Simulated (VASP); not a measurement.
# Ca3Zn8P8 (a cell with a defect) in VASP: further runs

Runs on Ca3Zn8P8 (a cell with a defect). Level: PBE. Tasks: single point.

Everything below comes from runs of VASP 6.6.1. Logs are shortened: lines on timing, memory, paths and dates and some standing lists are left out, and cuts for length are marked.

## 1. The crystal as given

The cell holds a defect, 19 atoms: a = 8.139 Å, b = 8.139 Å, c = 6.890 Å, α = 90.00°, β = 90.00°, γ = 60.00°.

## 2. Single point, PBE

Input file INCAR:

```
PREC     = Accurate       # precision mode
ENCUT    = 520            # plane-wave cutoff, eV
EDIFF    = 1E-6           # SCF threshold, eV
ISMEAR   = -1             # smearing method
SIGMA    = 0.1            # smearing width, eV
LREAL    = Auto         
LASPH    = True           # aspherical terms in the spheres
NELM     = 100            # most SCF steps
ALGO     = Fast           # electronic algorithm
ISIF     = 2              # what is computed and relaxed
LWAVE    = False          # write WAVECAR
LCHARG   = False          # write CHGCAR
GGA      = PE             # functional
NBANDS   = 98             # bands
```

Input file KPOINTS:

```
regular mesh
0
Gamma
  2 2 2
```

Input file POSCAR:

```
Ca3Zn8P8
1.0
    4.0696161400      7.0487819200      0.0000000000
   -4.0696160000      7.0487818400      0.0000000000
    0.0000000000      0.0000000000      6.8895240000
Zn P Ca
8 8 3
Direct
    0.1707298228      0.1647145192      0.6374926628
    0.3352017887      0.3293140212      0.3632227713
    0.1664372389      0.6668999419      0.6207810583
    0.3352685668      0.8355491945      0.3634490569
    0.6644131129      0.1647446167      0.6373553529
    0.8331348628      0.3331982881      0.3801950614
    0.6643044791      0.6710319181      0.6375777194
    0.8288132983      0.8353505530      0.3634854890
    0.1611803253      0.1693970766      0.2707065103
    0.3304985381      0.3388192363      0.7300068916
    0.1664535237      0.6667837817      0.2530588470
    0.3304887867      0.8308994020      0.7303182339
    0.6690442834      0.1693035447      0.2706861896
    0.8331788506      0.3334698158      0.7479027579
    0.6690940645      0.6612380637      0.2707661661
    0.8384122576      0.8308241012      0.7301656834
   -0.0003095149      0.0000853627      0.0004859552
   -0.0002143336      0.5000675111      0.0005058405
    0.4997365586      0.5001044238      0.0003096005
```

Potentials or basis: VASP PAW PBE potentials, release 64 (Zn, P, Ca_sv).

Launch:

```console
$ cat potpaw_PBE.64/Zn/POTCAR potpaw_PBE.64/P/POTCAR potpaw_PBE.64/Ca_sv/POTCAR > POTCAR
$ mpirun -np 1 vasp_std > vasp.out
```

OUTCAR:

```text
PREC = Accurate
   ENCUT = 520
   EDIFF = 1E-6
   ISMEAR = -1
   LREAL = Auto
   LASPH = True
   NELM = 100
   ISIF = 2
   GGA = PE

 ion  position               nearest neighbor table
   1  0.171  0.165  0.637-  10 2.44  12 2.44  14 2.50   9 2.53   6 2.97   4 2.99   2 2.99
   2  0.335  0.329  0.363-  13 2.44   9 2.44  11 2.50  10 2.53   3 2.97   1 2.99   5 2.99
   3  0.166  0.667  0.621-  16 2.43  10 2.43  12 2.43  11 2.53   4 2.97   8 2.97   2 2.97
   4  0.335  0.836  0.363-  15 2.44   9 2.44  11 2.50  12 2.53   3 2.97   7 2.99   1 2.99
   5  0.664  0.165  0.637-  10 2.44  16 2.44  14 2.50  13 2.53   6 2.96   8 2.99   2 2.99
   6  0.833  0.333  0.380-  13 2.43  15 2.43   9 2.43  14 2.53   5 2.96   1 2.97   7 2.97
   7  0.664  0.671  0.638-  12 2.44  16 2.44  14 2.50  15 2.53   6 2.97   8 2.99   4 2.99
   8  0.829  0.835  0.363-  15 2.44  13 2.44  11 2.50  16 2.53   3 2.97   7 2.99   5 2.99
   9  0.161  0.169  0.271-   6 2.43   4 2.44   2 2.44   1 2.53  18 2.98  17 2.98
  10  0.330  0.339  0.730-   3 2.43   1 2.44   5 2.44   2 2.53  19 2.98  18 2.98
  11  0.166  0.667  0.253-   2 2.50   4 2.50   8 2.50   3 2.53  17 2.92  18 2.92  19 2.92
  12  0.330  0.831  0.730-   3 2.43   7 2.44   1 2.44   4 2.53  19 2.98  17 2.98
  13  0.669  0.169  0.271-   6 2.43   2 2.44   8 2.44   5 2.53  17 2.98  19 2.98
  14  0.833  0.333  0.748-   5 2.50   7 2.50   1 2.50   6 2.53  18 2.92  19 2.92  17 2.92
  15  0.669  0.661  0.271-   6 2.43   4 2.44   8 2.44   7 2.53  19 2.98  18 2.98
  16  0.838  0.831  0.730-   3 2.43   7 2.44   5 2.44   8 2.53  17 2.98  18 2.98
  17  1.000  0.000  0.000-  11 2.92  14 2.92  16 2.98  13 2.98  12 2.98   9 2.98
  18  1.000  0.500  0.001-  14 2.92  11 2.92   9 2.98  15 2.98  16 2.98  10 2.98
  19  0.500  0.500  0.000-  14 2.92  11 2.92  10 2.98  12 2.98  15 2.98  13 2.98

  LATTYP: Found a hexagonal cell.
 ALAT       =     8.1392321392
 C/A-ratio  =     0.8464587178

  Lattice vectors:

 A1 = (   4.0696160000,  -7.0487818400,   0.0000000000)
 A2 = (   4.0696161400,   7.0487819200,   0.0000000000)
 A3 = (   0.0000000000,   0.0000000000,   6.8895240000)

Analysis of symmetry for initial positions (statically):
=====================================================================
 Subroutine PRICEL returns:
 Original cell was already a primitive cell.

 Routine SETGRP: Setting up the symmetry group for a
 hexagonal supercell.

 Subroutine GETGRP returns: Found  1 space group operations
 (whereof  1 operations were pure point group operations)
 out of a pool of 24 trial point group operations.

The static configuration has the point symmetry C_1 .

Analysis of symmetry for dynamics (positions and initial velocities):
=====================================================================
 Subroutine PRICEL returns:
 Original cell was already a primitive cell.
[... 137 lines left out ...]
   NUPDOWN=      -1.0000    fix difference up-down
   EMIN   =  10.00;   EMAX   =-10.00  energy-range for DOS
   EFERMI =   0.00;   METHOD = LEGACY
   ISMEAR =    -1;   SIGMA  =   0.10  broadening in eV -4-tet -1-fermi 0-gaus
   EFERMI_NEDOS =   21; number of points for ismear=-14 and -15
   IALGO  =     68    algorithm
   IMIX   =      4    mixing-type and parameters
     AMIX     =   0.40;   BMIX     =  1.00
     AMIX_MAG =   1.60;   BMIX_MAG =  1.00
  volume/ion in A,a.u.               =      20.80       140.39
  Fermi-wavevector in a.u.,A,eV,Ry     =   1.225976  2.316759 20.449788  1.503017
  Thomas-Fermi vector in A             =   2.360994
   LORBIT       =      0    0 simple, 1 ext, 2 COOP (PROOUT), +10 PAW based schemes
   GGA     = PE    functional components
   LHFCALC =     F    Hartree Fock is set to
   AEXX    =    0.0000 exact exchange contribution
   IVDW    =     0    specifies the selected vdW correction
   LEPSILON=     F    determine dielectric tensor
   LRPA    =     F    only Hartree local field effects (RPA)
 non-spin polarized calculation
 RMM-DIIS sequential band-by-band and
  energy-cutoff  :      520.00
  volume of cell :      395.26
 maximum number of plane-waves:     10682
 NGX is ok and might be reduce to    64
   NGX = 31   NGY = 31   NGZ = 25

 number of electron     166.0000040 magnetization

 Free energy of the ion-electron system (eV)
  ---------------------------------------------------
  ext. energy  EPLUGINS =         0.00000000
  ---------------------------------------------------
  free energy    TOTEN  =       -67.43411071 eV

  energy without entropy =      -67.19458794  energy(sigma->0) =      -67.31434932

 E-fermi :   2.8246     XC(G=0):  -9.6165

 val. band max:        2.7419599114   @ k =   0.5000   0.5000   0.0000
 cond. band min:       2.8307764789   @ k =   0.5000   0.0000   0.0000
 fundamental gap:      0.0888165675
 Fermi energy:         2.8245871014

 k-point     1 :       0.0000    0.0000    0.0000
  band No.  band energies     occupation
      1     -37.4782      2.00000
      2     -37.4738      2.00000
      3     -37.4732      2.00000
      4     -18.5679      2.00000
      5     -18.5425      2.00000
      6     -18.5314      2.00000
[... 773 lines left out ...]
     94       6.6164      0.00000
     95       6.8253      0.00000
 [bands above 95 left out]

------------------------ aborting loop because EDIFF is reached ----------------------------------------

  FORCE on cell =-STRESS in cart. coord.  units (eV):
  Direction    XX          YY          ZZ          XY          YZ          ZX
  --------------------------------------------------------------------------------------
  -------------------------------------------------------------------------------------
  Total       -5.9199439     -5.9140725     -0.9538603      0.0009169     -0.0011574      0.0028091
  in kB      -23.9961434    -23.9723442     -3.8664165      0.0037168     -0.0046913      0.0113867
  external PRESSURE =     -17.2783014 kB  Pullay stress =       0.0000000 kB

 VOLUME and BASIS-vectors are now :
 -----------------------------------------------------------------------------
  energy-cutoff  :      520.00
  volume of cell :      395.26
      direct lattice vectors                 reciprocal lattice vectors
     4.069616140  7.048781920  0.000000000     0.122861712  0.070934241  0.000000000
    -4.069616000  7.048781840  0.000000000    -0.122861713  0.070934243  0.000000000
     0.000000000  0.000000000  6.889524000     0.000000000  0.000000000  0.145147909

 POSITION                                       TOTAL-FORCE (eV/Angst)
 -----------------------------------------------------------------------------------
      0.02448      2.36447      4.39202        -0.006827     -0.004071     -0.000398
      0.02396      4.68403      2.50243        -0.005750      0.000954      0.002761
     -2.03669      5.87401      4.27689         0.000210      0.000584     -0.012158
     -2.03595      8.25284      2.50399        -0.000549     -0.007937      0.000203
      2.03346      5.84455      4.39108         0.000142      0.004960      0.001624
      2.03455      8.22123      2.61936        -0.000588      0.002212      0.009817
[... 11 lines left out ...]
      2.03366     10.57214      0.00349         0.000385      0.001591     -0.001951
     -0.00150      7.04766      0.00213         0.001052      0.000315      0.001988
 -----------------------------------------------------------------------------------
    total drift:                                0.001953      0.001696     -0.000309

  FREE ENERGIE OF THE ION-ELECTRON SYSTEM (eV)
  ---------------------------------------------------
  free  energy   TOTEN  =       -67.4341107092 eV

  energy  without entropy=      -67.1945879394  energy(sigma->0) =      -67.31434932
```

It took 10 min on 1 thread of Intel Xeon 6975P-C (Granite Rapids), shared host; peak memory 0.6 GiB.

What came out:

- Free energy: -67.4341 eV
- Pressure: -1.7 GPa
- Largest force: 0.012 eV/Å
- Band gap on the k mesh: none (metal or under the smearing width)

Forces in eV/Å, atoms in the order of the input:
```
Zn  -0.007 -0.004  0.000
Zn  -0.006  0.001  0.003
Zn   0.000  0.001 -0.012
Zn  -0.001 -0.008  0.000
Zn   0.000  0.005  0.002
Zn  -0.001  0.002  0.010
Zn   0.008 -0.004 -0.001
Zn   0.005  0.007 -0.002
P    0.004 -0.001 -0.004
P    0.003 -0.003  0.009
P   -0.001  0.000  0.008
P   -0.001  0.001  0.003
P    0.003 -0.003 -0.007
P    0.000 -0.001 -0.007
P   -0.005  0.005 -0.005
P   -0.005 -0.002  0.006
Ca   0.001  0.002 -0.001
Ca   0.000  0.002 -0.002
Ca   0.001  0.000  0.002
```

Caveat: the k mesh is coarse (spacing up to 0.46 Å⁻¹), so the values aren't converged.

## 3. Single point, PBE

Input file INCAR:

```
SYSTEM = Ca3Zn8P8
PREC = Accurate
ENCUT = 520
EDIFF = 1E-6
ISMEAR = -1
SIGMA = 0.1
LREAL = Auto
LASPH = .True.
NELM = 100
ALGO = Fast
ISIF = 2
LWAVE = .False.
LCHARG = .False.
GGA = PE
NBANDS = 98
```

Input file KPOINTS:

```
Automatic mesh
0
Gamma
  2 2 2
  0 0 0
```

Input file POSCAR:

```
Ca3Zn8P8
1.0
    4.0696161400      7.0487819200      0.0000000000
   -4.0696160000      7.0487818400      0.0000000000
    0.0000000000      0.0000000000      6.8895240000
Zn P Ca
8 8 3
Direct
    0.1523761370      0.1675527584      0.6286582353
    0.3430001057      0.3236759355      0.3661186172
    0.1552401947      0.6786089896      0.6239934718
    0.3440481698      0.8324016283      0.3571567499
    0.6564780217      0.1669407022      0.6347492222
    0.8442287100      0.3341029679      0.3768885920
    0.6554238436      0.6767266131      0.6437257494
    0.8470842096      0.8201952153      0.3722332631
    0.1714969552      0.1661517393      0.2604838883
    0.3087023163      0.3434702264      0.7165955152
    0.1788879274      0.6582321764      0.2511151714
    0.3231068373      0.8359513035      0.7241561246
    0.6907764717      0.1524185767      0.2842724693
    0.8205556464      0.3373953470      0.7497875035
    0.6763664039      0.6593144498      0.2767208591
    0.8279778050      0.8379215235      0.7404020945
    0.0134732969     -0.0060189594      0.0008073127
   -0.0139890017      0.5077140283      0.0000735900
    0.4997100467      0.4265763824      0.0004631670
```

Potentials or basis: VASP PAW PBE potentials, release 64 (Zn, P, Ca_sv).

Launch:

```console
$ cat potpaw_PBE.64/Zn/POTCAR potpaw_PBE.64/P/POTCAR potpaw_PBE.64/Ca_sv/POTCAR > POTCAR
$ mpirun -np 1 vasp_std > vasp.out
```

It took 10 min on 1 thread of Intel Xeon 6975P-C (Granite Rapids), shared host; peak memory 0.61 GiB.

Results (log left out):

```
Free energy            : -66.9788 eV
Pressure               : -1.1 GPa
Largest force          : 1.003 eV/Å
Band gap on the k mesh : none (metal or under the smearing width)
```

Forces on the atoms (eV/Å):
```
Zn   0.067  0.035  0.034
Zn   0.039 -0.057 -0.066
Zn   0.111 -0.069 -0.017
Zn  -0.003 -0.050  0.018
Zn   0.030 -0.063  0.067
Zn   0.005 -0.130  0.016
Zn   0.046 -0.023 -0.018
Zn  -0.064 -0.041 -0.034
P   -0.021 -0.116  0.063
P    0.179  0.067  0.140
P   -0.053 -0.050  0.029
P    0.079 -0.048  0.073
P   -0.150 -0.122 -0.139
P    0.069  0.023 -0.028
P    0.002 -0.092 -0.072
P    0.111 -0.040 -0.064
Ca  -0.035 -0.082  0.001
Ca   0.090 -0.011 -0.001
Ca  -0.501  0.869 -0.001
```

Stress tensor (GPa, compression positive):
```
-2.01  0.08  0.42
 0.08 -2.11  0.24
 0.42  0.24  0.92
```

Levels at points of the mesh, in eV from the Fermi level:
| k point | band 81 | band 82 | band 83 | band 84 | band 85 | band 86 | band 87 | band 88 |
| --- | --- | --- | --- | --- | --- | --- | --- | --- |
| (0.00, 0.00, 0.00) | -0.37 | 0.42 | 0.55 | 0.57 | 1.42 | 1.61 | 1.64 | 1.89 |
| (0.50, 0.00, 0.00) | -0.37 | -0.26 | 0.01 | 0.10 | 2.02 | 2.54 | 2.97 | 3.20 |
| (0.50, 0.50, 0.00) | -0.36 | -0.29 | -0.14 | -0.01 | 2.09 | 2.42 | 3.12 | 3.19 |
| (0.00, 0.50, 0.00) | -0.36 | -0.29 | -0.14 | -0.01 | 2.09 | 2.42 | 3.12 | 3.19 |
| (0.00, 0.00, 0.50) | -0.28 | -0.22 | 0.07 | 0.13 | 1.52 | 2.13 | 2.13 | 2.37 |
| (0.50, 0.00, 0.50) | -0.75 | -0.47 | -0.27 | -0.23 | 2.18 | 2.59 | 2.61 | 2.69 |
| (0.50, 0.50, 0.50) | -0.60 | -0.49 | -0.28 | -0.20 | 2.24 | 2.44 | 2.66 | 2.90 |
| (0.00, 0.50, 0.50) | -0.60 | -0.49 | -0.28 | -0.20 | 2.24 | 2.44 | 2.66 | 2.90 |

Caveat: the k mesh is coarse (spacing up to 0.46 Å⁻¹), so the values aren't converged.
